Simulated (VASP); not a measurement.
# CoB2W2 (Immm) in VASP: relaxation of shape and atoms at fixed volume with PBEsol

Aim: the relaxation of shape and atoms at fixed volume of CoB2W2 with PBEsol.

Program: VASP 6.6.1. These are calculated values, not measurements. Logs are shortened: lines on timing, memory, paths and dates and some standing lists are left out, and cuts for length are marked.

**1. The cell of the first run**

It takes space group Immm (No. 71, orthorhombic). Conventional cell: a = 3.130 Å, b = 4.480 Å, c = 6.976 Å, α = 90.00°, β = 90.00°, γ = 90.00°. Within 2.7 Å of Co (site symmetry mmm) lie 4 B at 2.04 Å and 8 W at 2.61 to 2.64 Å. B (site symmetry m2m) has 1 B at 1.86 Å and 2 Co at 2.04 Å and 6 W at 2.30 to 2.46 Å within 2.5 Å. W (site symmetry mm2) has 6 B at 2.30 to 2.46 Å and 4 Co at 2.61 to 2.64 Å and 5 W at 2.81 to 2.82 Å within 3.0 Å.

**2. Relaxation of shape and atoms at fixed volume, PBEsol (9.78 Å³/atom)**

INCAR

```
SYSTEM = CoB2W2
PREC = Accurate
ENCUT = 600
EDIFF = 1E-6
ISMEAR = 0
SIGMA = 0.1
LREAL = .False.
LASPH = .True.
NELM = 80
ALGO = Fast
ISIF = 4
LWAVE = .False.
LCHARG = .False.
GGA = PS
IBRION = 2
NSW = 50
EDIFFG = -0.01
```

KPOINTS

```
regular mesh
0
Gamma
  14 14 14
  0 0 0
```

POSCAR

```
CoB2W2
1.0
   -1.5649815521      2.2401888207      3.4878888536
    1.5649815521     -2.2401888207      3.4878888536
    1.5649815521      2.2401888207     -3.4878888536
Co B W
1 2 2
Direct
    0.0000000000      0.0000000000      0.0000000000
    0.7071552699      0.5000000000      0.2071552699
    0.2928447301      0.5000000000      0.7928447301
    0.2988421348      0.7988421348      0.5000000000
    0.7011578652      0.2011578652      0.5000000000
```

Potentials or basis: VASP PAW PBE potentials, release 64 (Co, B, W_sv).

The run is started by

```sh
> cat potpaw_PBE.64/Co/POTCAR potpaw_PBE.64/B/POTCAR potpaw_PBE.64/W_sv/POTCAR > POTCAR
> mpirun -np 1 vasp_std > vasp.out
```

OUTCAR:

```text
SYSTEM = CoB2W2
   PREC = Accurate
   ENCUT = 600
   EDIFF = 1E-6
   ISMEAR = 0
   LREAL = .False.
   LASPH = .True.
   NELM = 80
   ISIF = 4
   GGA = PS
   IBRION = 2
   NSW = 50
   EDIFFG = -0.01

 ion  position               nearest neighbor table
   1  0.000  0.000  0.000-   3 2.04   2 2.04   3 2.04   2 2.04   5 2.61   4 2.61   4 2.61   5 2.61
                             5 2.64   4 2.64   5 2.64   4 2.64
   2  0.707  0.500  0.207-   3 1.86   1 2.04   1 2.04   4 2.30   5 2.30   5 2.30   4 2.30   4 2.46
                             5 2.46
   3  0.293  0.500  0.793-   2 1.86   1 2.04   1 2.04   5 2.30   5 2.30   4 2.30   4 2.30   5 2.46
                             4 2.46
   4  0.299  0.799  0.500-   2 2.30   3 2.30   2 2.30   3 2.30   2 2.46   3 2.46   1 2.61   1 2.61
                             1 2.64   1 2.64   5 2.81   5 2.82   5 2.82   5 2.82   5 2.82
   5  0.701  0.201  0.500-   3 2.30   3 2.30   2 2.30   2 2.30   3 2.46   2 2.46   1 2.61   1 2.61
                             1 2.64   1 2.64   4 2.81   4 2.82   4 2.82   4 2.82   4 2.82

  LATTYP: Found a body centered orthorhombic cell.
 ALAT       =     3.1299631042
 B/A-ratio  =     1.4314474300
 C/A-ratio  =     2.2287092451

  Lattice vectors:

 A1 = (  -1.5649815521,   2.2401888207,   3.4878888536)
 A2 = (   1.5649815521,  -2.2401888207,   3.4878888536)
 A3 = (   1.5649815521,   2.2401888207,  -3.4878888536)

Analysis of symmetry for initial positions (statically):
=====================================================================
 Subroutine PRICEL returns:
 Original cell was already a primitive cell.

 Routine SETGRP: Setting up the symmetry group for a
 body centered orthorhombic supercell.

 Subroutine GETGRP returns: Found  8 space group operations
 (whereof  8 operations were pure point group operations)
 out of a pool of  8 trial point group operations.

The static configuration has the point symmetry D_2h.

Analysis of symmetry for dynamics (positions and initial velocities):
=====================================================================
 Subroutine PRICEL returns:
 Original cell was already a primitive cell.

 Routine SETGRP: Setting up the symmetry group for a
 body centered orthorhombic supercell.

 Subroutine GETGRP returns: Found  8 space group operations
 (whereof  8 operations were pure point group operations)
 out of a pool of  8 trial point group operations.

The dynamic configuration has the point symmetry D_2h.

 Subroutine INISYM returns: Found  8 space group operations
 (whereof  8 operations are pure point group operations),
 and found     1 'primitive' translations

----------------------------------------------------------------------------------------

                                     Primitive cell

  volume of cell :      48.9121

  direct lattice vectors                    reciprocal lattice vectors
    -1.564981552  2.240188821  3.487888854     0.000000000  0.223195471  0.143353192
     1.564981552 -2.240188821  3.487888854     0.319492584  0.000000000  0.143353192
     1.564981552  2.240188821 -3.487888854     0.319492584  0.223195471  0.000000000

  length of vectors
     4.430912081  4.430912081  4.430912081     0.265266576  0.350179452  0.389732895

  position of ions in fractional coordinates (direct lattice)
     0.000000000  0.000000000  0.000000000
     0.707155270  0.500000000  0.207155270
     0.292844730  0.500000000  0.792844730
     0.298842135  0.798842135  0.500000000
     0.701157865  0.201157865  0.500000000

  ion indices of the primitive-cell ions
   primitive index   ion index
                 1           1
                 2           2
                 3           3
                 4           4
                 5           5

----------------------------------------------------------------------------------------

 KPOINTS: regular mesh

Automatic generation of k-mesh.
 Grid dimensions read from file:
 generate k-points for:   14   14   14

 Generating k-lattice:

  Cartesian coordinates                     Fractional coordinates (reciprocal lattice)
     0.000000000  0.015942534  0.010239514     0.071428571  0.000000000 -0.000000000
     0.022820899  0.000000000  0.010239514     0.000000000  0.071428571  0.000000000
     0.022820899  0.015942534  0.000000000    -0.000000000  0.000000000  0.071428571

  Length of vectors
     0.018947613  0.025012818  0.027838064

  Shift w.r.t. Gamma in fractional coordinates (k-lattice)
     0.000000000  0.000000000  0.000000000

 Subroutine IBZKPT returns following result:
 ===========================================

 Found    428 irreducible k-points:

 Following reciprocal coordinates:
            Coordinates               Weight
  0.000000  0.000000  0.000000      1.000000
  0.071429  0.000000 -0.000000      4.000000
  0.142857 -0.000000  0.000000      4.000000
  0.214286 -0.000000  0.000000      4.000000
  0.285714  0.000000  0.000000      4.000000
  0.357143 -0.000000  0.000000      4.000000
[... 16 lines left out ...]
  0.000000  0.142857  0.000000      4.000000
  0.071429  0.142857 -0.000000      8.000000
 [... further k-points ...]
   k-points           NKPTS =    428   k-points in BZ     NKDIM =    428   number of bands    NBANDS=     25
   number of dos      NEDOS =    301   number of ions     NIONS =      5
   total plane-waves  NPLWV =  46656
   dimension x,y,z NGX =    36 NGY =   36 NGZ =   36
   dimension x,y,z NGXF=    72 NGYF=   72 NGZF=   72
   ions per type =               1   2   2
   NGX,Y,Z   is equivalent  to a cutoff of  13.51, 13.51, 13.51 a.u.
   NGXF,Y,Z  is equivalent  to a cutoff of  27.01, 27.01, 27.01 a.u.
 SYSTEM =  CoB2W2
   PREC   = accura    normal or accurate (medium, high low for compatibility)
   ISTART =      0    job   : 0-new  1-cont  2-samecut
   ICHARG =      2    charge: 1-file 2-atom 10-const
   ISPIN  =      1    spin polarized calculation?
   LNONCOLLINEAR =      F non collinear calculations
   LSORBIT =      F    spin-orbit coupling
   LASPH  =      T    aspherical Exc in radial PAW
   ENCUT  =  600.0 eV  44.10 Ry    6.64 a.u.   8.85  8.85  8.85*2*pi/ulx,y,z
   NELM   =     80;   NELMIN=  2; NELMDL= -5     # of ELM steps
   EDIFF  = 0.1E-05   stopping-criterion for ELM
   LREAL  =      F    real-space projection
   EDIFFG = -.1E-01   stopping-criterion for IOM
   NSW    =     50    number of steps for IOM
   IBRION =      2    ionic relax: 0-MD 1-quasi-New 2-CG
   NFREE  =      1    steps in history (QN), initial steepest desc. (CG)
   ISIF   =      4    stress and relaxation
   ISYM   =      2    0-nonsym 1-usesym 2-fastsym
   POTIM  = 0.5000    time-step for ionic-motion
   TEBEG  =    0.0;   TEEND  =   0.0 temperature during run
   PSTRESS=    0.0 pullay stress
   NELECT =      43.0000    total number of electrons
   NUPDOWN=      -1.0000    fix difference up-down
   EMIN   =  10.00;   EMAX   =-10.00  energy-range for DOS
   EFERMI =   0.00;   METHOD = LEGACY
   ISMEAR =     0;   SIGMA  =   0.10  broadening in eV -4-tet -1-fermi 0-gaus
   EFERMI_NEDOS =   21; number of points for ismear=-14 and -15
   IALGO  =     68    algorithm
   IMIX   =      4    mixing-type and parameters
     AMIX     =   0.40;   BMIX     =  1.00
     AMIX_MAG =   1.60;   BMIX_MAG =  1.00
  volume/ion in A,a.u.               =       9.78        66.02
  Fermi-wavevector in a.u.,A,eV,Ry     =   1.568287  2.963632 33.463849  2.459524
  Thomas-Fermi vector in A             =   2.670340
   LORBIT       =      0    0 simple, 1 ext, 2 COOP (PROOUT), +10 PAW based schemes
   GGA     = PS    functional components
   LHFCALC =     F    Hartree Fock is set to
   AEXX    =    0.0000 exact exchange contribution
   IVDW    =     0    specifies the selected vdW correction
   LEPSILON=     F    determine dielectric tensor
   LRPA    =     F    only Hartree local field effects (RPA)
 conjugate gradient relaxation of ions
 non-spin polarized calculation
 RMM-DIIS sequential band-by-band and
 Gauss-broadening in eV      SIGMA  =   0.10
  energy-cutoff  :      600.00
  volume of cell :       48.91
 maximum number of plane-waves:      1652
   NGX = 17   NGY = 17   NGZ = 17

--------------------------------------- Ionic step        1  -------------------------------------------

 number of electron      43.0000003 magnetization

 Free energy of the ion-electron system (eV)
  ---------------------------------------------------
  ext. energy  EPLUGINS =         0.00000000
  ---------------------------------------------------
  free energy    TOTEN  =       -51.99919688 eV

  energy without entropy =      -51.98738846  energy(sigma->0) =      -51.99329267

------------------------ aborting loop because EDIFF is reached ----------------------------------------

  FORCE on cell =-STRESS in cart. coord.  units (eV):
  Direction    XX          YY          ZZ          XY          YZ          ZX
  --------------------------------------------------------------------------------------
  -------------------------------------------------------------------------------------
  Total        3.7610767      3.7972607      3.7758017      0.0000000      0.0000000      0.0000000
  in kB      123.1987500    124.3840018    123.6810836      0.0000000      0.0000000      0.0000000
  external PRESSURE =     123.7546118 kB  Pullay stress =       0.0000000 kB
[... 63 lines left out ...]
  energy  without entropy=      -51.9874575102  energy(sigma->0) =      -51.99350076

--------------------------------------- Ionic step        3  -------------------------------------------

 number of electron      43.0000003 magnetization

 Free energy of the ion-electron system (eV)
  ---------------------------------------------------
  ext. energy  EPLUGINS =         0.00000000
  ---------------------------------------------------
  free energy    TOTEN  =       -51.99974388 eV

  energy without entropy =      -51.98775584  energy(sigma->0) =      -51.99374986

 E-fermi :  12.1910     XC(G=0): -14.1586

 val. band max:       12.1907083169   @ k =  -0.2857  -0.4286   0.2857
 cond. band min:      12.1924827708   @ k =  -0.3571   0.5000   0.2857
 fundamental gap:      0.0017744539
 Fermi energy:        12.1910374598

 k-point     1 :       0.0000    0.0000    0.0000
  band No.  band energies     occupation
      1     -62.0411      2.00000
      2     -61.9323      2.00000
      3     -26.6554      2.00000
      4     -26.5171      2.00000
      5     -26.2797      2.00000
      6     -26.2037      2.00000
[... 661 lines left out ...]
     24      15.0141      0.00000
     25      15.1810      0.00000

 [... further k-points ...]

------------------------ aborting loop because EDIFF is reached ----------------------------------------

  FORCE on cell =-STRESS in cart. coord.  units (eV):
  Direction    XX          YY          ZZ          XY          YZ          ZX
  --------------------------------------------------------------------------------------
  -------------------------------------------------------------------------------------
  Total        3.7997444      3.7510099      3.7119315      0.0000000      0.0000000      0.0000000
  in kB      124.4653580    122.8689973    121.5889375      0.0000000      0.0000000      0.0000000
  external PRESSURE =     122.9744310 kB  Pullay stress =       0.0000000 kB
[... 20 lines left out ...]
  FREE ENERGIE OF THE ION-ELECTRON SYSTEM (eV)
  ---------------------------------------------------
  free  energy   TOTEN  =       -51.9997438779 eV

  energy  without entropy=      -51.9877558362  energy(sigma->0) =      -51.99374986

 reached required accuracy - stopping structural energy minimisation
```

It took 24 min on 1 thread of Oxide Virtual Turin-like, shared host; peak memory 0.7 GiB.

What came out:

```yaml
Free_energy: -51.9997 eV
Energy_gained_by_relaxing: 0.1 meV/atom
Ionic_steps: 3
Pressure_after_relaxing: 12.3 GPa
Largest_force_after_relaxing: 0.006 eV/Å
Band_gap_on_the_k_mesh: zero (an odd number of electrons rules out a gap without spin polarisation)
```

Forces on the atoms (eV/Å):
```
Co   0.000  0.000  0.000
B    0.000  0.006  0.000
B    0.000 -0.006  0.000
W    0.000  0.000  0.000
W    0.000  0.000  0.000
```

Step by step:
| step | energy change (eV) | largest force (eV/Å) | pressure (GPa) | volume (Å³) |
| --- | --- | --- | --- | --- |
| 1 | 0.0000 | 0.1265 | 12.38 | 48.91 |
| 2 | -0.0003 | 0.0793 | 12.19 | 48.91 |
| 3 | -0.0005 | 0.0059 | 12.30 | 48.91 |

Final structure:
```yaml
crystal:
  lattice:
    - [-1.56482, 2.24045, 3.48784]
    - [1.56482, -2.24045, 3.48784]
    - [1.56482, 2.24045, -3.48784]
  atoms:
    - { symbol: Co, position: [0.00000, 0.00000, 0.00000] }
    - { symbol: B, position: [0.70747, 0.50000, 0.20747] }
    - { symbol: B, position: [0.29253, 0.50000, 0.79253] }
    - { symbol: W, position: [0.29830, 0.79830, 0.50000] }
    - { symbol: W, position: [0.70170, 0.20170, 0.50000] }
```

Caveat: the PAW data sets were made with another functional, which shifts forces and pressure a little; spin-orbit coupling is left out, which moves the levels of the heavy elements; the run has no spin polarisation. Spin polarisation is off, so any magnetic state and its effect on volume and gap are missing.
